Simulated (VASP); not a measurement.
# SrCd3 (Fm-3m) in VASP: a series of runs

Runs on SrCd3. Level: r2SCAN. Tasks: single point.

Everything below comes from runs of VASP 6.6.1. Logs are shortened: lines on timing, memory, paths and dates and some standing lists are left out, and cuts for length are marked.

**1. The cell of the first run**

The structure is cubic, space group Fm-3m (No. 225). Conventional cell: a = 7.535 Å, b = 7.535 Å, c = 7.535 Å, α = 90.00°, β = 90.00°, γ = 90.00°. Sr (site symmetry m-3m) has 14 Cd at 3.26 to 3.77 Å within 4.3 Å. Within 4.3 Å of Cd (site symmetry -43m) lie 4 Sr at 3.26 Å and 10 Cd at 3.26 to 3.77 Å. Cd (site symmetry m-3m) has 8 Cd at 3.26 Å and 6 Sr at 3.77 Å within 4.3 Å.

**2. Single point, r2SCAN**

Input file POSCAR:

```
SrCd3
1.0
    0.0000000000      3.7676976777      3.7676976777
    3.7676976777      0.0000000000      3.7676976777
    3.7676976777      3.7676976777      0.0000000000
Sr Cd
1 3
Direct
    0.0000000000      0.0000000000      0.0000000000
    0.2500000000      0.2500000000      0.2500000000
    0.7500000000      0.7500000000      0.7500000000
    0.5000000000      0.5000000000      0.5000000000
```

Input file INCAR.step1:

```
SYSTEM = SrCd3
PREC = Accurate ; ENCUT = 520
ISMEAR = -1 ; SIGMA = 0.1
LREAL = .FALSE. ; LASPH = .TRUE.
NELM = 80 ; NBANDS = 31
GGA = PE ; ALGO = Normal
EDIFF = 1E-4 ; LWAVE = .TRUE.
LCHARG = .FALSE.
```

Input file INCAR.step2:

```
SYSTEM = SrCd3
PREC = Accurate ; ENCUT = 520
EDIFF = 1E-7 ; ISMEAR = -1
SIGMA = 0.1 ; LREAL = .FALSE.
LASPH = .TRUE. ; NELM = 80
ALGO = Normal ; ISIF = 2
LWAVE = .FALSE. ; LCHARG = .FALSE.
METAGGA = R2SCAN ; LMIXTAU = .TRUE.
NBANDS = 31 ; ISTART = 1
```

Input file KPOINTS:

```
Automatic mesh
0
G
  6 6 6
  0 0 0
```

Potentials or basis: VASP PAW PBE potentials, release 64 (Sr_sv, Cd).

The run is started by

```sh
$ cat potpaw_PBE.64/Sr_sv/POTCAR potpaw_PBE.64/Cd/POTCAR > POTCAR
$ cp INCAR.step1 INCAR
$ mpirun -np 1 vasp_std > vasp.out
$ cp INCAR.step2 INCAR
$ mpirun -np 1 vasp_std > vasp.out
```

OUTCAR:

```text
SYSTEM = SrCd3
   PREC = Accurate
   ENCUT = 520
   EDIFF = 1E-7
   ISMEAR = -1
   LREAL = .FALSE.
   LASPH = .TRUE.
   NELM = 80
   ISIF = 2
   METAGGA = R2SCAN
   ISTART = 1

 ion  position               nearest neighbor table
   1  0.000  0.000  0.000-   2 3.26   3 3.26   3 3.26   3 3.26   3 3.26   2 3.26   2 3.26   2 3.26
                             4 3.77   4 3.77   4 3.77   4 3.77   4 3.77   4 3.77
   2  0.250  0.250  0.250-   1 3.26   4 3.26   1 3.26   1 3.26   1 3.26   4 3.26   4 3.26   4 3.26
                             3 3.77   3 3.77   3 3.77   3 3.77   3 3.77   3 3.77
   3  0.750  0.750  0.750-   1 3.26   4 3.26   4 3.26   4 3.26   4 3.26   1 3.26   1 3.26   1 3.26
                             2 3.77   2 3.77   2 3.77   2 3.77   2 3.77   2 3.77
   4  0.500  0.500  0.500-   2 3.26   3 3.26   2 3.26   2 3.26   2 3.26   3 3.26   3 3.26   3 3.26
                             1 3.77   1 3.77   1 3.77   1 3.77   1 3.77   1 3.77

  LATTYP: Found a face centered cubic cell.
 ALAT       =     7.5353953554

  Lattice vectors:

 A1 = (   0.0000000000,   3.7676976777,   3.7676976777)
 A2 = (   3.7676976777,   0.0000000000,   3.7676976777)
 A3 = (   3.7676976777,   3.7676976777,   0.0000000000)

Analysis of symmetry for initial positions (statically):
=====================================================================
 Subroutine PRICEL returns:
 Original cell was already a primitive cell.

 Routine SETGRP: Setting up the symmetry group for a
 face centered cubic supercell.

 Subroutine GETGRP returns: Found 48 space group operations
 (whereof 48 operations were pure point group operations)
 out of a pool of 48 trial point group operations.

The static configuration has the point symmetry O_h .

Analysis of symmetry for dynamics (positions and initial velocities):
=====================================================================
 Subroutine PRICEL returns:
 Original cell was already a primitive cell.

 Routine SETGRP: Setting up the symmetry group for a
 face centered cubic supercell.

 Subroutine GETGRP returns: Found 48 space group operations
 (whereof 48 operations were pure point group operations)
 out of a pool of 48 trial point group operations.

The dynamic configuration has the point symmetry O_h .

 Subroutine INISYM returns: Found 48 space group operations
 (whereof 48 operations are pure point group operations),
 and found     1 'primitive' translations

----------------------------------------------------------------------------------------

                                     Primitive cell

  volume of cell :     106.9690

  direct lattice vectors                    reciprocal lattice vectors
     0.000000000  3.767697678  3.767697678    -0.132707038  0.132707038  0.132707038
     3.767697678  0.000000000  3.767697678     0.132707038 -0.132707038  0.132707038
     3.767697678  3.767697678  0.000000000     0.132707038  0.132707038 -0.132707038

  length of vectors
     5.328329155  5.328329155  5.328329155     0.229855333  0.229855333  0.229855333

  position of ions in fractional coordinates (direct lattice)
     0.000000000  0.000000000  0.000000000
     0.250000000  0.250000000  0.250000000
     0.750000000  0.750000000  0.750000000
     0.500000000  0.500000000  0.500000000

  ion indices of the primitive-cell ions
   primitive index   ion index
                 1           1
                 2           2
                 3           3
                 4           4

----------------------------------------------------------------------------------------

 KPOINTS: Automatic mesh

Automatic generation of k-mesh.
 Grid dimensions read from file:
 generate k-points for:    6    6    6

 Generating k-lattice:

  Cartesian coordinates                     Fractional coordinates (reciprocal lattice)
    -0.022117840  0.022117840  0.022117840     0.166666667  0.000000000  0.000000000
     0.022117840 -0.022117840  0.022117840     0.000000000  0.166666667  0.000000000
     0.022117840  0.022117840 -0.022117840     0.000000000  0.000000000  0.166666667

  Length of vectors
     0.038309222  0.038309222  0.038309222

  Shift w.r.t. Gamma in fractional coordinates (k-lattice)
     0.000000000  0.000000000  0.000000000

 Subroutine IBZKPT returns following result:
 ===========================================

 Found     16 irreducible k-points:

 Following reciprocal coordinates:
            Coordinates               Weight
  0.000000  0.000000  0.000000      1.000000
  0.166667  0.000000  0.000000      8.000000
  0.333333  0.000000  0.000000      8.000000
  0.500000  0.000000  0.000000      4.000000
  0.166667  0.166667  0.000000      6.000000
  0.333333  0.166667  0.000000     24.000000
[... 8 lines left out ...]
 -0.333333  0.333333  0.166667     24.000000
 -0.333333  0.500000  0.166667     12.000000
   k-points           NKPTS =     16   k-points in BZ     NKDIM =     16   number of bands    NBANDS=     31
   number of dos      NEDOS =    301   number of ions     NIONS =      4
   total plane-waves  NPLWV =  64000
   dimension x,y,z NGX =    40 NGY =   40 NGZ =   40
   dimension x,y,z NGXF=    80 NGYF=   80 NGZF=   80
   ions per type =               1   3
   NGX,Y,Z   is equivalent  to a cutoff of  12.48, 12.48, 12.48 a.u.
   NGXF,Y,Z  is equivalent  to a cutoff of  24.96, 24.96, 24.96 a.u.
 SYSTEM =  SrCd3
   PREC   = accura    normal or accurate (medium, high low for compatibility)
   ISTART =      1    job   : 0-new  1-cont  2-samecut
   ICHARG =      0    charge: 1-file 2-atom 10-const
   ISPIN  =      1    spin polarized calculation?
   LNONCOLLINEAR =      F non collinear calculations
   LSORBIT =      F    spin-orbit coupling
   LASPH  =      T    aspherical Exc in radial PAW
   ENCUT  =  520.0 eV  38.22 Ry    6.18 a.u.   9.91  9.91  9.91*2*pi/ulx,y,z
   NELM   =     80;   NELMIN=  2; NELMDL=  0     # of ELM steps
   EDIFF  = 0.1E-06   stopping-criterion for ELM
   LREAL  =      F    real-space projection
   EDIFFG = 0.1E-05   stopping-criterion for IOM
   NSW    =      0    number of steps for IOM
   IBRION =     -1    ionic relax: 0-MD 1-quasi-New 2-CG
   NFREE  =      0    steps in history (QN), initial steepest desc. (CG)
   ISIF   =      2    stress and relaxation
   ISYM   =      2    0-nonsym 1-usesym 2-fastsym
   POTIM  = 0.5000    time-step for ionic-motion
   TEBEG  =    0.0;   TEEND  =   0.0 temperature during run
   PSTRESS=    0.0 pullay stress
   NELECT =      46.0000    total number of electrons
   NUPDOWN=      -1.0000    fix difference up-down
   EMIN   =  10.00;   EMAX   =-10.00  energy-range for DOS
   EFERMI =   0.00;   METHOD = LEGACY
   ISMEAR =    -1;   SIGMA  =   0.10  broadening in eV -4-tet -1-fermi 0-gaus
   EFERMI_NEDOS =   21; number of points for ismear=-14 and -15
   IALGO  =     38    algorithm
   IMIX   =      4    mixing-type and parameters
     AMIX     =   0.40;   BMIX     =  1.00
     AMIX_MAG =   1.60;   BMIX_MAG =  1.00
  volume/ion in A,a.u.               =      26.74       180.47
  Fermi-wavevector in a.u.,A,eV,Ry     =   1.235686  2.335108 20.775000  1.526919
  Thomas-Fermi vector in A             =   2.370325
   LORBIT       =      0    0 simple, 1 ext, 2 COOP (PROOUT), +10 PAW based schemes
   METAGGA = R2SCAN    functional components
   LHFCALC =     F    Hartree Fock is set to
   AEXX    =    0.0000 exact exchange contribution
   IVDW    =     0    specifies the selected vdW correction
   LEPSILON=     F    determine dielectric tensor
   LRPA    =     F    only Hartree local field effects (RPA)
 non-spin polarized calculation
  energy-cutoff  :      520.00
  volume of cell :      106.97
 maximum number of plane-waves:      2899
   NGX = 19   NGY = 19   NGZ = 19

 number of electron      45.9999978 magnetization

 Free energy of the ion-electron system (eV)
  ---------------------------------------------------
  ext. energy  EPLUGINS =         0.00000000
  ---------------------------------------------------
  free energy    TOTEN  =       -76.38888709 eV

  energy without entropy =      -76.33057257  energy(sigma->0) =      -76.35972983

 E-fermi :   2.3682     XC(G=0): -10.6429

 val. band max:        2.3647049043   @ k =   0.1667   0.1667   0.0000
 cond. band min:       2.4391443093   @ k =  -0.3333   0.3333   0.0000
 fundamental gap:      0.0744394050
 Fermi energy:         2.3682249196

 k-point     1 :       0.0000    0.0000    0.0000
  band No.  band energies     occupation
      1     -34.7149      2.00000
      2     -16.1766      2.00000
      3     -16.1766      2.00000
      4     -16.1766      2.00000
      5      -7.0957      2.00000
      6      -7.0957      2.00000
[... 23 lines left out ...]
     30       5.7577      0.00000
     31       8.2776      0.00000

 k-point     2 :       0.1667    0.0000    0.0000
  band No.  band energies     occupation
      1     -34.7147      2.00000
      2     -16.1838      2.00000
      3     -16.1774      2.00000
      4     -16.1774      2.00000
      5      -7.0514      2.00000
      6      -7.0514      2.00000
[... 23 lines left out ...]
     30       6.8741      0.00000
     31       7.2552      0.00000

 k-point     3 :       0.3333    0.0000    0.0000
  band No.  band energies     occupation
      1     -34.7142      2.00000
      2     -16.1978      2.00000
      3     -16.1789      2.00000
      4     -16.1789      2.00000
      5      -6.9800      2.00000
      6      -6.9483      2.00000
[... 23 lines left out ...]
     30       7.0638      0.00000
     31       8.5344      0.00000

 k-point     4 :       0.5000    0.0000    0.0000
  band No.  band energies     occupation
      1     -34.7140      2.00000
      2     -16.2048      2.00000
      3     -16.1797      2.00000
      4     -16.1797      2.00000
      5      -6.9586      2.00000
      6      -6.9586      2.00000
[... 363 lines left out ...]
     30       7.0870      0.00000
     31       9.2021      0.00000

 k-point    15 :      -0.3333    0.3333    0.1667
  band No.  band energies     occupation
      1     -34.7138      2.00000
      2     -16.1973      2.00000
      3     -16.1904      2.00000
      4     -16.1822      2.00000
      5      -6.9858      2.00000
      6      -6.9793      2.00000
[... 23 lines left out ...]
     30       8.4468      0.00000
     31       9.0353      0.00000

 k-point    16 :      -0.3333    0.5000    0.1667
  band No.  band energies     occupation
      1     -34.7138      2.00000
      2     -16.1994      2.00000
      3     -16.1884      2.00000
      4     -16.1838      2.00000
      5      -6.9957      2.00000
      6      -6.9855      2.00000
[... 23 lines left out ...]
     30       9.0694      0.00000
     31       9.1508      0.00000

------------------------ aborting loop because EDIFF is reached ----------------------------------------

  FORCE on cell =-STRESS in cart. coord.  units (eV):
  Direction    XX          YY          ZZ          XY          YZ          ZX
  --------------------------------------------------------------------------------------
  -------------------------------------------------------------------------------------
  Total       -0.9670085     -0.9670085     -0.9670085      0.0000000      0.0000000     -0.0000000
  in kB      -14.4838078    -14.4838078    -14.4838078      0.0000000      0.0000000     -0.0000000
  external PRESSURE =     -14.4838078 kB  Pullay stress =       0.0000000 kB

 VOLUME and BASIS-vectors are now :
 -----------------------------------------------------------------------------
  energy-cutoff  :      520.00
  volume of cell :      106.97
      direct lattice vectors                 reciprocal lattice vectors
     0.000000000  3.767697678  3.767697678    -0.132707038  0.132707038  0.132707038
     3.767697678  0.000000000  3.767697678     0.132707038 -0.132707038  0.132707038
     3.767697678  3.767697678  0.000000000     0.132707038  0.132707038 -0.132707038

 POSITION                                       TOTAL-FORCE (eV/Angst)
 -----------------------------------------------------------------------------------
      0.00000      0.00000      0.00000         0.000000      0.000000      0.000000
      1.88385      1.88385      1.88385         0.000000      0.000000      0.000000
      5.65155      5.65155      5.65155        -0.000000     -0.000000     -0.000000
      3.76770      3.76770      3.76770         0.000000      0.000000      0.000000
 -----------------------------------------------------------------------------------
    total drift:                               -0.000000     -0.000000      0.000000

  FREE ENERGIE OF THE ION-ELECTRON SYSTEM (eV)
  ---------------------------------------------------
  free  energy   TOTEN  =       -76.3888870918 eV

  energy  without entropy=      -76.3305725738  energy(sigma->0) =      -76.35972983
```

It took 1.9 min on 1 thread of Intel Xeon 6975P-C (Granite Rapids), shared host; peak memory 0.27 GiB.

What came out:

```yaml
Free_energy: -76.3889 eV
Pressure: -1.4 GPa
Band_gap_on_the_k_mesh: zero (bands 23 and 24 overlap by 1.62 eV)
```

Caveat: the PAW data sets were made with another functional, which shifts forces and pressure a little.

**3. Single point, r2SCAN**

This run uses another cell than the first one, of 27.51 Å³/atom.

Input file POSCAR:

```
SrCd3
1.0
    0.0000000000      3.8035826725      3.8035826725
    3.8035826725      0.0000000000      3.8035826725
    3.8035826725      3.8035826725      0.0000000000
Sr Cd
1 3
Direct
    0.0000000000      0.0000000000      0.0000000000
    0.2500000000      0.2500000000      0.2500000000
    0.7500000000      0.7500000000      0.7500000000
    0.5000000000      0.5000000000      0.5000000000
```

Input file INCAR.step1:

```
SYSTEM = SrCd3
PREC = Accurate
ENCUT = 520
ISMEAR = -1
SIGMA = 0.1
LREAL = .False.
LASPH = .True.
NELM = 100
NBANDS = 31
GGA = PE
ALGO = Normal
EDIFF = 1E-4
LWAVE = .True.
LCHARG = .False.
```

Input file INCAR.step2:

```
SYSTEM = SrCd3
PREC = Accurate
ENCUT = 520
EDIFF = 1E-6
ISMEAR = -1
SIGMA = 0.1
LREAL = .False.
LASPH = .True.
NELM = 100
ALGO = Normal
ISIF = 2
LWAVE = .False.
LCHARG = .False.
METAGGA = R2SCAN
LMIXTAU = .True.
NBANDS = 31
ISTART = 1
```

Input file KPOINTS:

```
regular mesh
0
Gamma
  6 6 6
  0 0 0
```

Potentials or basis: VASP PAW PBE potentials, release 64 (Sr_sv, Cd).

The run is started by

```sh
$ cat potpaw_PBE.64/Sr_sv/POTCAR potpaw_PBE.64/Cd/POTCAR > POTCAR
$ cp INCAR.step1 INCAR
$ mpirun -np 1 vasp_std > vasp.out
$ cp INCAR.step2 INCAR
$ mpirun -np 1 vasp_std > vasp.out
```

OUTCAR:

```text
SYSTEM = SrCd3
   PREC = Accurate
   ENCUT = 520
   EDIFF = 1E-6
   ISMEAR = -1
   LREAL = .False.
   LASPH = .True.
   NELM = 100
   ISIF = 2
   METAGGA = R2SCAN
   ISTART = 1

 ion  position               nearest neighbor table
   1  0.000  0.000  0.000-   2 3.29   3 3.29   3 3.29   3 3.29   3 3.29   2 3.29   2 3.29   2 3.29
                             4 3.80   4 3.80   4 3.80   4 3.80   4 3.80   4 3.80
   2  0.250  0.250  0.250-   1 3.29   4 3.29   1 3.29   1 3.29   1 3.29   4 3.29   4 3.29   4 3.29

   3  0.750  0.750  0.750-   1 3.29   4 3.29   4 3.29   4 3.29   4 3.29   1 3.29   1 3.29   1 3.29

   4  0.500  0.500  0.500-   2 3.29   3 3.29   2 3.29   2 3.29   2 3.29   3 3.29   3 3.29   3 3.29
                             1 3.80   1 3.80   1 3.80   1 3.80   1 3.80   1 3.80

  LATTYP: Found a face centered cubic cell.
 ALAT       =     7.6071653450

  Lattice vectors:

 A1 = (   0.0000000000,   3.8035826725,   3.8035826725)
 A2 = (   3.8035826725,   0.0000000000,   3.8035826725)
 A3 = (   3.8035826725,   3.8035826725,   0.0000000000)

Analysis of symmetry for initial positions (statically):
[... 163 lines left out ...]
  free energy    TOTEN  =       -76.35322891 eV

  energy without entropy =      -76.29009193  energy(sigma->0) =      -76.32166042

 E-fermi :   2.2283     XC(G=0): -10.4971

 val. band max:        2.1948001510   @ k =   0.1667   0.1667   0.0000
 cond. band min:       2.2604000224   @ k =  -0.3333   0.3333   0.0000
 fundamental gap:      0.0655998713
 Fermi energy:         2.2283276533

 k-point     1 :       0.0000    0.0000    0.0000
  band No.  band energies     occupation
      1     -34.9431      2.00000
      2     -16.3903      2.00000
      3     -16.3903      2.00000
      4     -16.3903      2.00000
      5      -7.1814      2.00000
      6      -7.1814      2.00000
[... 533 lines left out ...]
     30       8.7538      0.00000
     31       8.8309      0.00000

------------------------ aborting loop because EDIFF is reached ----------------------------------------

  FORCE on cell =-STRESS in cart. coord.  units (eV):
  Direction    XX          YY          ZZ          XY          YZ          ZX
  --------------------------------------------------------------------------------------
  -------------------------------------------------------------------------------------
  Total       -1.5442105     -1.5442105     -1.5442105     -0.0000000      0.0000000      0.0000000
  in kB      -22.4806318    -22.4806318    -22.4806318     -0.0000000      0.0000000      0.0000000
  external PRESSURE =     -22.4806318 kB  Pullay stress =       0.0000000 kB

 VOLUME and BASIS-vectors are now :
 -----------------------------------------------------------------------------
  energy-cutoff  :      520.00
  volume of cell :      110.05
      direct lattice vectors                 reciprocal lattice vectors
     0.000000000  3.803582673  3.803582673    -0.131455010  0.131455010  0.131455010
     3.803582673  0.000000000  3.803582673     0.131455010 -0.131455010  0.131455010
     3.803582673  3.803582673  0.000000000     0.131455010  0.131455010 -0.131455010

 POSITION                                       TOTAL-FORCE (eV/Angst)
 -----------------------------------------------------------------------------------
      0.00000      0.00000      0.00000         0.000000     -0.000000     -0.000000
      1.90179      1.90179      1.90179         0.000000      0.000000     -0.000000
      5.70537      5.70537      5.70537        -0.000000     -0.000000      0.000000
      3.80358      3.80358      3.80358         0.000000     -0.000000     -0.000000
 -----------------------------------------------------------------------------------
    total drift:                               -0.000000      0.000000      0.000000

  FREE ENERGIE OF THE ION-ELECTRON SYSTEM (eV)
  ---------------------------------------------------
  free  energy   TOTEN  =       -76.3532289117 eV

  energy  without entropy=      -76.2900919340  energy(sigma->0) =      -76.32166042
```

Run time: 1.7 min. Hardware: 1 thread of Intel Xeon 6975P-C (Granite Rapids), shared host; peak memory 0.27 GiB.

What came out:

```yaml
Free_energy: -76.3532 eV
Pressure: -2.2 GPa
Band_gap_on_the_k_mesh: zero (bands 23 and 24 overlap by 1.60 eV)
```

Levels at points of the mesh, in eV from the Fermi level:
```
           k point  band 20  band 21  band 22  band 23  band 24  band 25  band 26  band 27
(0.00, 0.00, 0.00)    -7.23     0.07     0.18     0.18     0.18     2.39     2.44     2.44
(0.50, 0.00, 0.00)    -5.01    -4.79    -0.23    -0.23     0.16     1.93     2.53     2.53
(0.50, 0.50, 0.00)    -4.23    -4.19    -2.45    -0.85    -0.85     1.68     3.40     3.40
```

Caveat: the PAW data sets were made with another functional, which shifts forces and pressure a little.
